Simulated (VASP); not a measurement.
**Band-edge properties of SnSe2**

Wanted: where the band edges of SnSe2 lie, how heavy the carriers are and how strain moves the gap. The start is a cell from a database of measured crystal structures.

Calculated with VASP 6.6.1; PBE; plane waves and PAW (Sn_d, Se), in the first sound run; inputs show where later runs differ.

## 1. Starting point

It takes space group P-3m1 (No. 164, trigonal). Conventional cell: a = 3.811 Å, b = 3.811 Å, c = 6.136 Å, α = 90.00°, β = 90.00°, γ = 120.00°. Nearest to Sn lie 6 Se at 2.68 Å. Nearest to Se lie 3 Sn at 2.68 Å. Farther neighbours and most contacts between anions are not listed.

## 2. Relaxation of the atoms

The cell is kept as given; the atoms are relaxed first, so that no residual force shifts the band edges.

Contents of INCAR:

```
SYSTEM = SnSe2
PREC = Accurate
ENCUT = 400
EDIFF = 1E-06
NELM = 100
ISMEAR = 0
SIGMA = 0.02
LREAL = .FALSE.
ALGO = Normal
GGA = PE
NBANDS = 19
LORBIT = 11
LWAVE = .FALSE.
LCHARG = .FALSE.
KPAR = 4
IBRION = 2
NSW = 40
ISIF = 2
EDIFFG = -0.005
```

Contents of POSCAR:

```
SnSe2
1.0
    3.8110000810      0.0000000000      0.0000000000
   -1.9055000400      3.3004228840      0.0000000000
    0.0000000000      0.0000000000      6.1360000000
Sn Se
1 2
Direct
    0.0000000000      0.0000000000      0.0000000000
    0.3333333330      0.6666666670      0.2490000000
    0.6666666670      0.3333333330      0.7510000000
```

Contents of KPOINTS:

```
Automatic mesh
0
Gamma
8 8 6
0 0 0
```

Potentials, in the order of the species: Sn_d and Se (PBE family, release 64).

Launch:

```console
> mpirun -np 4 vasp_std
```

The program printed:

```text
[banner, memory and clock lines left out]
running    4 mpi-ranks, on    1 nodes
 distrk:  each k-point on    1 cores,    4 groups
 distr:  one band on    1 cores,    1 groups

 POSCAR found type information on POSCAR SnSe
 POSCAR found :  2 types and       3 ions
 LDA part: xc-table for (Slater+PW92), standard interpolation
 POSCAR, INCAR and KPOINTS ok, starting setup
 FFT: planning ... GRIDC
 FFT: planning ... GRID_SOFT
 FFT: planning ... GRID
 WAVECAR not read
 entering main loop
       N       E                     dE             d eps       ncg     rms          rms(c)
DAV:   1     0.184462076034E+03    0.18446E+03   -0.10759E+04  1923   0.130E+03
DAV:   2     0.819537038809E+01   -0.17627E+03   -0.17065E+03  2044   0.339E+02
DAV:   3    -0.113954171517E+02   -0.19591E+02   -0.19155E+02  2331   0.109E+02
DAV:   4    -0.120079317399E+02   -0.61251E+00   -0.61157E+00  2290   0.206E+01
DAV:   5    -0.120213733510E+02   -0.13442E-01   -0.13441E-01  2542   0.311E+00    0.524E+00
DAV:   6    -0.117641959205E+02    0.25718E+00   -0.51214E-01  2868   0.787E+00    0.338E+00
DAV:   7    -0.117431315672E+02    0.21064E-01   -0.17592E-01  2239   0.277E+00    0.100E+00
DAV:   8    -0.117428115875E+02    0.31998E-03   -0.13002E-02  2363   0.120E+00    0.289E-01
DAV:   9    -0.117433103288E+02   -0.49874E-03   -0.15556E-03  2132   0.297E-01    0.880E-02
DAV:  10    -0.117433201173E+02   -0.97885E-05   -0.11313E-04  2573   0.796E-02    0.347E-02
DAV:  11    -0.117433526665E+02   -0.32549E-04   -0.45088E-05  2023   0.388E-02    0.647E-03
DAV:  12    -0.117433535715E+02   -0.90505E-06   -0.22534E-06  2053   0.117E-02
   1 F= -.11743354E+02 E0= -.11743354E+02  d E =-.117434E+02
 curvature:   0.00 expect dE= 0.000E+00 dE for cont linesearch  0.000E+00
 trial: gam= 0.00000 g(F)=  0.628E-01 g(S)=  0.000E+00 ort = 0.000E+00 (trialstep = 0.100E+01)
 search vector abs. value=  0.628E-01
 bond charge predicted
       N       E                     dE             d eps       ncg     rms          rms(c)
DAV:   1    -0.117800687473E+02   -0.36716E-01   -0.25235E+00  1927   0.672E+00    0.430E-01
DAV:   2    -0.117901352398E+02   -0.10066E-01   -0.11829E-01  2183   0.170E+00    0.173E-01
DAV:   3    -0.117899176932E+02    0.21755E-03   -0.12381E-03  2329   0.247E-01    0.119E-01
DAV:   4    -0.117898380624E+02    0.79631E-04   -0.26688E-04  2169   0.956E-02    0.494E-02
DAV:   5    -0.117898289881E+02    0.90742E-05   -0.55625E-05  2092   0.444E-02    0.143E-02
DAV:   6    -0.117898288854E+02    0.10272E-06   -0.38637E-06  2145   0.155E-02
   2 F= -.11789829E+02 E0= -.11789829E+02  d E =-.464753E-01
 trial-energy change:   -0.046475  1 .order   -0.046636   -0.062805   -0.030466
 step:   2.0019(harm=  1.9421)  dis= 0.07792  next Energy=   -11.804929 (dE=-0.616E-01)
 bond charge predicted
       N       E                     dE             d eps       ncg     rms          rms(c)
DAV:   1    -0.117950709952E+02   -0.52420E-02   -0.25313E+00  1927   0.669E+00    0.428E-01
DAV:   2    -0.118051214182E+02   -0.10050E-01   -0.11755E-01  2172   0.169E+00    0.163E-01
DAV:   3    -0.118049073294E+02    0.21409E-03   -0.12408E-03  2319   0.246E-01    0.111E-01
DAV:   4    -0.118048359448E+02    0.71385E-04   -0.25219E-04  2152   0.897E-02    0.474E-02
DAV:   5    -0.118048272464E+02    0.86983E-05   -0.51605E-05  2082   0.417E-02    0.136E-02
DAV:   6    -0.118048270868E+02    0.15959E-06   -0.35170E-06  2115   0.143E-02
   3 F= -.11804827E+02 E0= -.11804827E+02  d E =-.614735E-01
 curvature:  -0.97 expect dE=-0.275E-06 dE for cont linesearch -0.275E-06
 trial: gam= 0.00000 g(F)=  0.284E-06 g(S)=  0.000E+00 ort =-0.134E-03 (trialstep = 0.120E+01)
 search vector abs. value=  0.284E-06
 reached required accuracy - stopping structural energy minimisation
```

It took 17 s on 4 MPI ranks of AMD EPYC 9R45, shared host; peak memory 0.72 GiB; 55 s of CPU time.

The logs omit lines about the potential files and the build; timing stands in the text.

Parts of OUTCAR (step 2):

```text
ion  position               nearest neighbor table
   1  0.000  0.000  0.000-   2 2.68   3 2.68   2 2.68   3 2.68   3 2.68   2 2.68
   2  0.333  0.667  0.249-   1 2.68   1 2.68   1 2.68
   3  0.667  0.333  0.751-   1 2.68   1 2.68   1 2.68

  LATTYP: Found a hexagonal cell.
 ALAT       =     3.8110000810
 C/A-ratio  =     1.6100760613

 Subroutine GETGRP returns: Found 12 space group operations
 (whereof 12 operations were pure point group operations)

The static configuration has the point symmetry D_3d.

 Found     50 irreducible k-points:

   k-points           NKPTS =     50   k-points in BZ     NKDIM =     50   number of bands    NBANDS=     19

   dimension x,y,z NGX =    28 NGY =   28 NGZ =   40
   dimension x,y,z NGXF=    56 NGYF=   56 NGZF=   80

   ENCUT  =  400.0 eV  29.40 Ry    5.42 a.u.   6.21  6.21 10.01*2*pi/ulx,y,z

   NELECT =      26.0000    total number of electrons

 k-points in reciprocal lattice and weights: Automatic mesh
   0.00000000  0.00000000  0.00000000       0.003
   0.12500000 -0.00000000  0.00000000       0.016
   0.25000000 -0.00000000  0.00000000       0.016
   0.37500000 -0.00000000  0.00000000       0.016
   0.50000000 -0.00000000  0.00000000       0.008
   0.12500000  0.12500000  0.00000000       0.016
   0.25000000  0.12500000  0.00000000       0.031
   0.37500000  0.12500000  0.00000000       0.031
   0.25000000  0.25000000  0.00000000       0.016
[...]
0.25000000  0.25000000  0.50000000       0.016
   0.37500000  0.25000000  0.50000000       0.016

 average (electrostatic) potential at core
       1-102.6476       2 -53.3596       3 -53.3596

 E-fermi :   4.3610

 k-point     1 :       0.0000    0.0000    0.0000
  band No.  band energies     occupation
    ...
      9       3.6972      2.00000
     10       3.6972      2.00000
     11       3.9027      2.00000
     12       3.9027      2.00000
     13       4.0840      2.00000
     14       5.1630      0.00000
     15       7.3601      0.00000
     16       8.8923      0.00000
     17       8.8923      0.00000
     18      12.2659      0.00000
    ...

 k-point     2 :       0.1250   -0.0000    0.0000
  band No.  band energies     occupation
    ...
      9       2.2388      2.00000
     10       3.0934      2.00000
     11       3.1249      2.00000
     12       4.1539      2.00000
     13       4.1891      2.00000
     14       6.1950      0.00000
     15       7.9640      0.00000
     16       8.6124      0.00000
     17       9.1260      0.00000
     18      11.8483      0.00000
    ...

 k-point     3 :       0.2500   -0.0000    0.0000
  band No.  band energies     occupation
    ...
      9       0.7286      2.00000
     10       1.8672      2.00000
     11       2.4320      2.00000
     12       3.9293      2.00000
     13       4.1460      2.00000
     14       6.1454      0.00000
     15       8.0652      0.00000
     16       9.4130      0.00000
     17       9.6901      0.00000
     18      10.6179      0.00000
    ...

  Total        1.4613218      1.4613218      0.9633995      0.0000000     -0.0000000     -0.0000000
  in kB       30.3362965     30.3362965     19.9996828      0.0000000     -0.0000000     -0.0000000
  external PRESSURE =      26.8907586 kB  Pullay stress =       0.0000000 kB

  energy-cutoff  :      400.00
  volume of cell :       77.18
      direct lattice vectors                 reciprocal lattice vectors
     3.811000081  0.000000000  0.000000000     0.262398315  0.151495738  0.000000000
    -1.905500040  3.300422884  0.000000000     0.000000000  0.302991476  0.000000000
     0.000000000  0.000000000  6.136000000     0.000000000  0.000000000  0.162972621

 POSITION                                       TOTAL-FORCE (eV/Angst)
 -----------------------------------------------------------------------------------
      0.00000      0.00000      0.00000         0.000000      0.000000      0.000000
     -0.00000      2.20028      1.60578        -0.000000      0.000000     -0.001715
      1.90550      1.10014      4.53022         0.000000     -0.000000      0.001715
 -----------------------------------------------------------------------------------
    total drift:                                0.000000     -0.000000     -0.000000

  FREE ENERGIE OF THE ION-ELECTRON SYSTEM (eV)
  ---------------------------------------------------
  free  energy   TOTEN  =       -11.8048270868 eV

  energy  without entropy=      -11.8048270868  energy(sigma->0) =      -11.80482709

 reached required accuracy - stopping structural energy minimisation

 total charge
# of ion       s       p       d       tot
------------------------------------------
    1        1.064   1.012  10.094  12.170
    2        1.487   2.302   0.028   3.817
    3        1.487   2.302   0.028   3.817
--------------------------------------------------
tot          4.038   5.616  10.149  19.803

[... 3 further parts left out ...]
```

The gap is read on the k-mesh alone, so it is an upper bound where the band edges lie off the mesh. The run keeps the 12 symmetry operations of its start, so it cannot find a distortion of lower symmetry.

Relaxation path:

```
step  energy less that of the first step (eV)  largest force (eV/Å)
   1                                   0.0000                0.8068
   2                                  -0.0465                0.3914
   3                                  -0.0615                0.0017
```

The atoms that moved most (Å):

| atom | dx | dy | dz | length |
| --- | --- | --- | --- | --- |
| Se2 | 0.000 | 0.000 | 0.078 | 0.078 |
| Se3 | 0.000 | 0.000 | -0.078 | 0.078 |

Final coordinates:

```
Sn Se
1.0
     3.81100    0.00000    0.00000
    -1.90550    3.30042    0.00000
     0.00000    0.00000    6.13600
Sn Se
1 2
Direct
  0.00000 0.00000 0.00000
  0.33333 0.66667 0.26170
  0.66667 0.33333 0.73830
```

This step gave:

| Quantity | Value |
| --- | --- |
| electronic steps | 24 |
| electrons | 26 |
| bands | 19 |
| irreducible k points | 50 |
| symmetry operations | 12 |
| free energy (TOTEN) | -11.80 eV |
| Fermi energy | 4.361 eV |
| pressure | 2.689 GPa |
| metallic | no |
| valence top at k | 0.125, 0, 0.1667 |
| conduction bottom at k | 0.5, 0, 0.3333 |
| least direct gap at k | 0, 0, 0 |
| gap on the k-mesh | 0.5619 eV |
| least direct gap on the k-mesh | 1.079 eV |

The relaxation ends 20 meV an atom lower, with a largest force of 0.0017 eV/Å.

## 3. Bands on a dense mesh

A dense even mesh and a path are solved together, since either alone can miss a band edge.

INCAR: that of step 2 with these lines changed.

```diff
@@ -10,3 +10,3 @@
 GGA = PE
-NBANDS = 19
+NBANDS = 26
 LORBIT = 11
@@ -15,5 +15,2 @@
 KPAR = 4
-IBRION = 2
-NSW = 40
 ISIF = 2
-EDIFFG = -0.005
```

Contents of POSCAR:

```
SnSe2
1.0
    3.8110000810      0.0000000000      0.0000000000
   -1.9055000400      3.3004228840      0.0000000000
    0.0000000000      0.0000000000      6.1360000000
Sn Se
1 2
Direct
    0.0000000000      0.0000000000      0.0000000000
    0.3333333330      0.6666666670      0.2616983547
    0.6666666670      0.3333333330      0.7383016453
```

Contents of KPOINTS:

```
Automatic mesh
0
Gamma
12 12 8
0 0 0
```

Contents of KPOINTS_OPT:

```
Line mode
24
Line-mode
Reciprocal
  0.00000000   0.00000000   0.00000000 GAMMA
  0.50000000   0.00000000   0.00000000 M

  0.50000000   0.00000000   0.00000000 M
  0.33333333   0.33333333   0.00000000 K

  0.33333333   0.33333333   0.00000000 K
  0.00000000   0.00000000   0.00000000 GAMMA

  0.00000000   0.00000000   0.00000000 GAMMA
  0.00000000   0.00000000   0.50000000 A

  0.00000000   0.00000000   0.50000000 A
  0.50000000   0.00000000   0.50000000 L

  0.50000000   0.00000000   0.50000000 L
  0.33333333   0.33333333   0.50000000 H

  0.33333333   0.33333333   0.50000000 H
  0.00000000   0.00000000   0.50000000 A

  0.50000000   0.00000000   0.50000000 L
  0.50000000   0.00000000   0.00000000 M

  0.33333333   0.33333333   0.00000000 K
  0.33333333   0.33333333   0.50000000 H
```

Launch:

```console
> mpirun -np 4 vasp_std
```

The program printed:

```text
[... set-up lines as in an earlier step ...]
 entering main loop
       N       E                     dE             d eps       ncg     rms          rms(c)
DAV:   1     0.187419364874E+03    0.18742E+03   -0.99072E+03  7262   0.956E+02
DAV:   2     0.106931967618E+02   -0.17673E+03   -0.16604E+03  7298   0.299E+02
DAV:   3    -0.113630654589E+02   -0.22056E+02   -0.21731E+02  8370   0.891E+01
DAV:   4    -0.120435446368E+02   -0.68048E+00   -0.67972E+00  8158   0.169E+01
DAV:   5    -0.120590711401E+02   -0.15527E-01   -0.15525E-01  9316   0.257E+00    0.495E+00
DAV:   6    -0.118226104398E+02    0.23646E+00   -0.42164E-01 10162   0.551E+00    0.312E+00
DAV:   7    -0.118063060135E+02    0.16304E-01   -0.12029E-01  8420   0.178E+00    0.104E+00
DAV:   8    -0.118065427636E+02   -0.23675E-03   -0.96671E-03  8412   0.725E-01    0.257E-01
DAV:   9    -0.118069575081E+02   -0.41474E-03   -0.12395E-03  7488   0.211E-01    0.749E-02
DAV:  10    -0.118069710830E+02   -0.13575E-04   -0.11830E-04  8392   0.582E-02    0.294E-02
DAV:  11    -0.118069953620E+02   -0.24279E-04   -0.31566E-05  7382   0.287E-02    0.712E-03
DAV:  12    -0.118069958942E+02   -0.53217E-06   -0.10640E-06  6916   0.552E-03
   1 F= -.11806996E+02 E0= -.11806996E+02  d E =-.151460E-29
 Start KPOINTS_OPT (optional k-point list driver)
k-point batch [1-131\216]
       N       E                     dE             ncg
DAV:   1     0.244550862171E+04   -0.57515E+05     7232
DAV:   2    -0.208059360387E+05   -0.23251E+05     7352
DAV:   3    -0.237458720312E+05   -0.29399E+04     8220
DAV:   4    -0.238387776745E+05   -0.92906E+02     8236
DAV:   5    -0.238409000942E+05   -0.21224E+01     9304
DAV:   6    -0.238409591455E+05   -0.59051E-01     8586
DAV:   7    -0.238409620963E+05   -0.29508E-02    10190
DAV:   8    -0.238409621146E+05   -0.18317E-04     6812
DAV:   9    -0.238409621156E+05   -0.10172E-05     5992
DAV:  10    -0.238409621159E+05   -0.26493E-06     4912
k-point batch [132-216\216]
       N       E                     dE             ncg
DAV:   1     0.226398662041E+05   -0.60126E+05     4766
DAV:   2     0.770738506858E+04   -0.14932E+05     4784
DAV:   3     0.582866467337E+04   -0.18787E+04     5538
DAV:   4     0.577077412321E+04   -0.57891E+02     5276
DAV:   5     0.576942928572E+04   -0.13448E+01     6186
DAV:   6     0.576938962827E+04   -0.39657E-01     5560
DAV:   7     0.576938777735E+04   -0.18509E-02     6674
DAV:   8     0.576938776508E+04   -0.12275E-04     4488
DAV:   9     0.576938776435E+04   -0.72897E-06     4010
```

Elapsed: 58 s, on 4 MPI ranks; peak memory 1.4 GiB; 3 min of CPU time.

From OUTCAR (step 3):

```text
The static configuration has the point symmetry D_3d.

 Found    131 irreducible k-points:

   k-points           NKPTS =    131   k-points in BZ     NKDIM =    131   number of bands    NBANDS=     26

   NELECT =      26.0000    total number of electrons

 E-fermi :   4.4143

 k-point     1 :       0.0000    0.0000    0.0000
  band No.  band energies     occupation
    ...
      9       3.6961      2.00000
     10       3.6961      2.00000
     11       3.9016      2.00000
     12       3.9016      2.00000
     13       4.0830      2.00000
     14       5.1623      0.00000
     15       7.3594      0.00000
     16       8.8920      0.00000
     17       8.8920      0.00000
     18      12.2656      0.00000
    ...

 k-point     2 :       0.0833    0.0000    0.0000
  band No.  band energies     occupation
    ...
      9       2.8353      2.00000
     10       3.3600      2.00000
     11       3.4818      2.00000
     12       4.0883      2.00000
     13       4.1943      2.00000
     14       5.8028      0.00000
     15       7.7595      0.00000
     16       8.6278      0.00000
     17       9.0069      0.00000
     18      12.3205      0.00000
    ...

  Total        1.4518295      1.4518295      0.9654690      0.0000000      0.0000000      0.0000000
  in kB       30.1392398     30.1392398     20.0426446      0.0000000      0.0000000      0.0000000
  external PRESSURE =      26.7737080 kB  Pullay stress =       0.0000000 kB

 POSITION                                       TOTAL-FORCE (eV/Angst)
 -----------------------------------------------------------------------------------
      0.00000      0.00000      0.00000        -0.000000      0.000000      0.000000
     -0.00000      2.20028      1.60578        -0.000000      0.000000      0.003191
      1.90550      1.10014      4.53022         0.000000      0.000000     -0.003191
 -----------------------------------------------------------------------------------
    total drift:                                0.000000     -0.000000      0.000000

  FREE ENERGIE OF THE ION-ELECTRON SYSTEM (eV)
  ---------------------------------------------------
  free  energy   TOTEN  =       -11.8069958942 eV

  energy  without entropy=      -11.8069958942  energy(sigma->0) =      -11.80699589

 total charge
# of ion       s       p       d       tot
------------------------------------------
    1        1.064   1.012  10.094  12.170
    2        1.487   2.302   0.028   3.817
    3        1.487   2.302   0.028   3.817
--------------------------------------------------
tot          4.039   5.615  10.149  19.803

[... 5 parts as in an earlier step ...]

[... 7 further parts left out ...]
```

This step gave:

| Property | Result |
| --- | --- |
| electronic steps | 12 |
| bands | 26 |
| irreducible k points | 131 |
| free energy (TOTEN) | -11.81 eV |
| Fermi energy | 4.414 eV |
| pressure | 2.677 GPa |
| least gap on mesh and path | 0.4922 eV |
| least direct gap on mesh and path | 1.079 eV |
| valence top at k | 0.08333, 0.08333, 0 |
| conduction bottom at k | 0, 0.4167, 0.375 |

Electronic bands along the path, in eV, zero at the valence-band top; v1 is the highest filled band, c1 the lowest empty one:

| point | v4 | v3 | v2 | v1 | c1 | c2 | c3 | c4 |
| --- | --- | --- | --- | --- | --- | --- | --- | --- |
| Γ | -0.56 | -0.36 | -0.36 | -0.18 | 0.90 | 3.10 | 4.63 | 4.63 |
| 0.52 of the way | -2.49 | -1.88 | -0.38 | -0.13 | 1.82 | 3.82 | 5.16 | 5.50 |
| M | -3.13 | -2.50 | -1.54 | -0.30 | 1.16 | 3.62 | 5.07 | 5.14 |
| 0.48 of the way | -3.10 | -3.01 | -1.53 | -1.30 | 1.25 | 4.97 | 5.21 | 6.04 |
| K | -3.56 | -3.28 | -1.81 | -1.81 | 0.92 | 6.18 | 6.18 | 6.99 |
| 0.48 of the way | -3.40 | -1.46 | -1.36 | -0.32 | 1.89 | 4.92 | 5.03 | 5.52 |
| Γ | -0.56 | -0.36 | -0.36 | -0.18 | 0.90 | 3.10 | 4.63 | 4.63 |
| 0.48 of the way | -0.65 | -0.65 | -0.24 | -0.24 | 1.84 | 3.08 | 4.48 | 4.48 |
| A | -0.70 | -0.70 | -0.14 | -0.14 | 2.53 | 2.97 | 4.31 | 4.31 |
| 0.48 of the way | -1.92 | -1.57 | -1.49 | -0.47 | 1.56 | 4.48 | 5.45 | 5.62 |
| L | -2.26 | -2.06 | -0.98 | -0.81 | 0.62 | 3.95 | 4.59 | 5.71 |
| 0.52 of the way | -3.51 | -2.87 | -0.66 | -0.51 | 1.55 | 4.17 | 4.89 | 5.50 |
| H | -4.19 | -3.75 | -0.44 | -0.44 | 2.21 | 4.24 | 4.24 | 5.78 |
| 0.48 of the way | -2.75 | -2.10 | -1.01 | -0.89 | 2.01 | 4.45 | 5.54 | 5.66 |
| A | -0.70 | -0.70 | -0.14 | -0.14 | 2.53 | 2.97 | 4.31 | 4.31 |
| jump to L | -2.26 | -2.06 | -0.98 | -0.81 | 0.62 | 3.95 | 4.59 | 5.71 |
| 0.48 of the way | -2.67 | -2.38 | -0.97 | -0.57 | 0.62 | 3.92 | 5.28 | 5.55 |
| M | -3.13 | -2.50 | -1.54 | -0.30 | 1.16 | 3.62 | 5.07 | 5.14 |
| jump to K | -3.56 | -3.28 | -1.81 | -1.81 | 0.92 | 6.18 | 6.18 | 6.99 |
| 0.52 of the way | -3.96 | -3.54 | -1.07 | -1.07 | 1.56 | 5.09 | 5.09 | 6.40 |
| H | -4.19 | -3.75 | -0.44 | -0.44 | 2.21 | 4.24 | 4.24 | 5.78 |

Of the projections kept (Sn, Se), the largest for each band there; the rest of the weight can lie on other orbitals:

```
point       v4       v3       v2       v1       c1       c2       c3       c4
    Γ  Se 0.80  Se 0.93  Se 0.93  Se 0.86  Se 0.58  Sn 0.55  Sn 0.72  Sn 0.72
    M  Se 0.77  Se 0.70  Se 0.85  Se 0.93  Se 0.61  Sn 0.57  Sn 0.60  Se 0.65
    K  Se 0.67  Se 0.64  Se 0.92  Se 0.92  Se 0.58  Se 0.62  Se 0.62  Sn 0.50
    Γ  Se 0.80  Se 0.93  Se 0.93  Se 0.86  Se 0.58  Sn 0.55  Sn 0.72  Sn 0.72
    A  Se 0.82  Se 0.82  Se 0.92  Se 0.92  Se 0.62  Sn 0.64  Sn 0.75  Sn 0.75
    L  Se 0.67  Se 0.72  Se 0.89  Se 0.93  Se 0.59  Se 0.65  Sn 0.59  Sn 0.52
```

At this level the gap is 0.49 eV. At 2.7 GPa the cell is away from the equilibrium volume of this level: left free, it would expand.

[end of part 1 of 10]

[Lines on the potential files, build, host, timing and source positions are cut from VASP's logs without a mark.]

[Logs are printed without paths, hosts, clocks, repeated set-up lines and the standing remarks that a program may print on its own settings, such as how far it seeks lower states.]

[Hosts, paths, dates, database ids (printed as entryN), source tags and the programs' standing remarks are cut or masked in the printed files.]

[In band tables of VASP the shares of atoms and orbitals are scaled to a sum of 1 inside the atoms' spheres.]
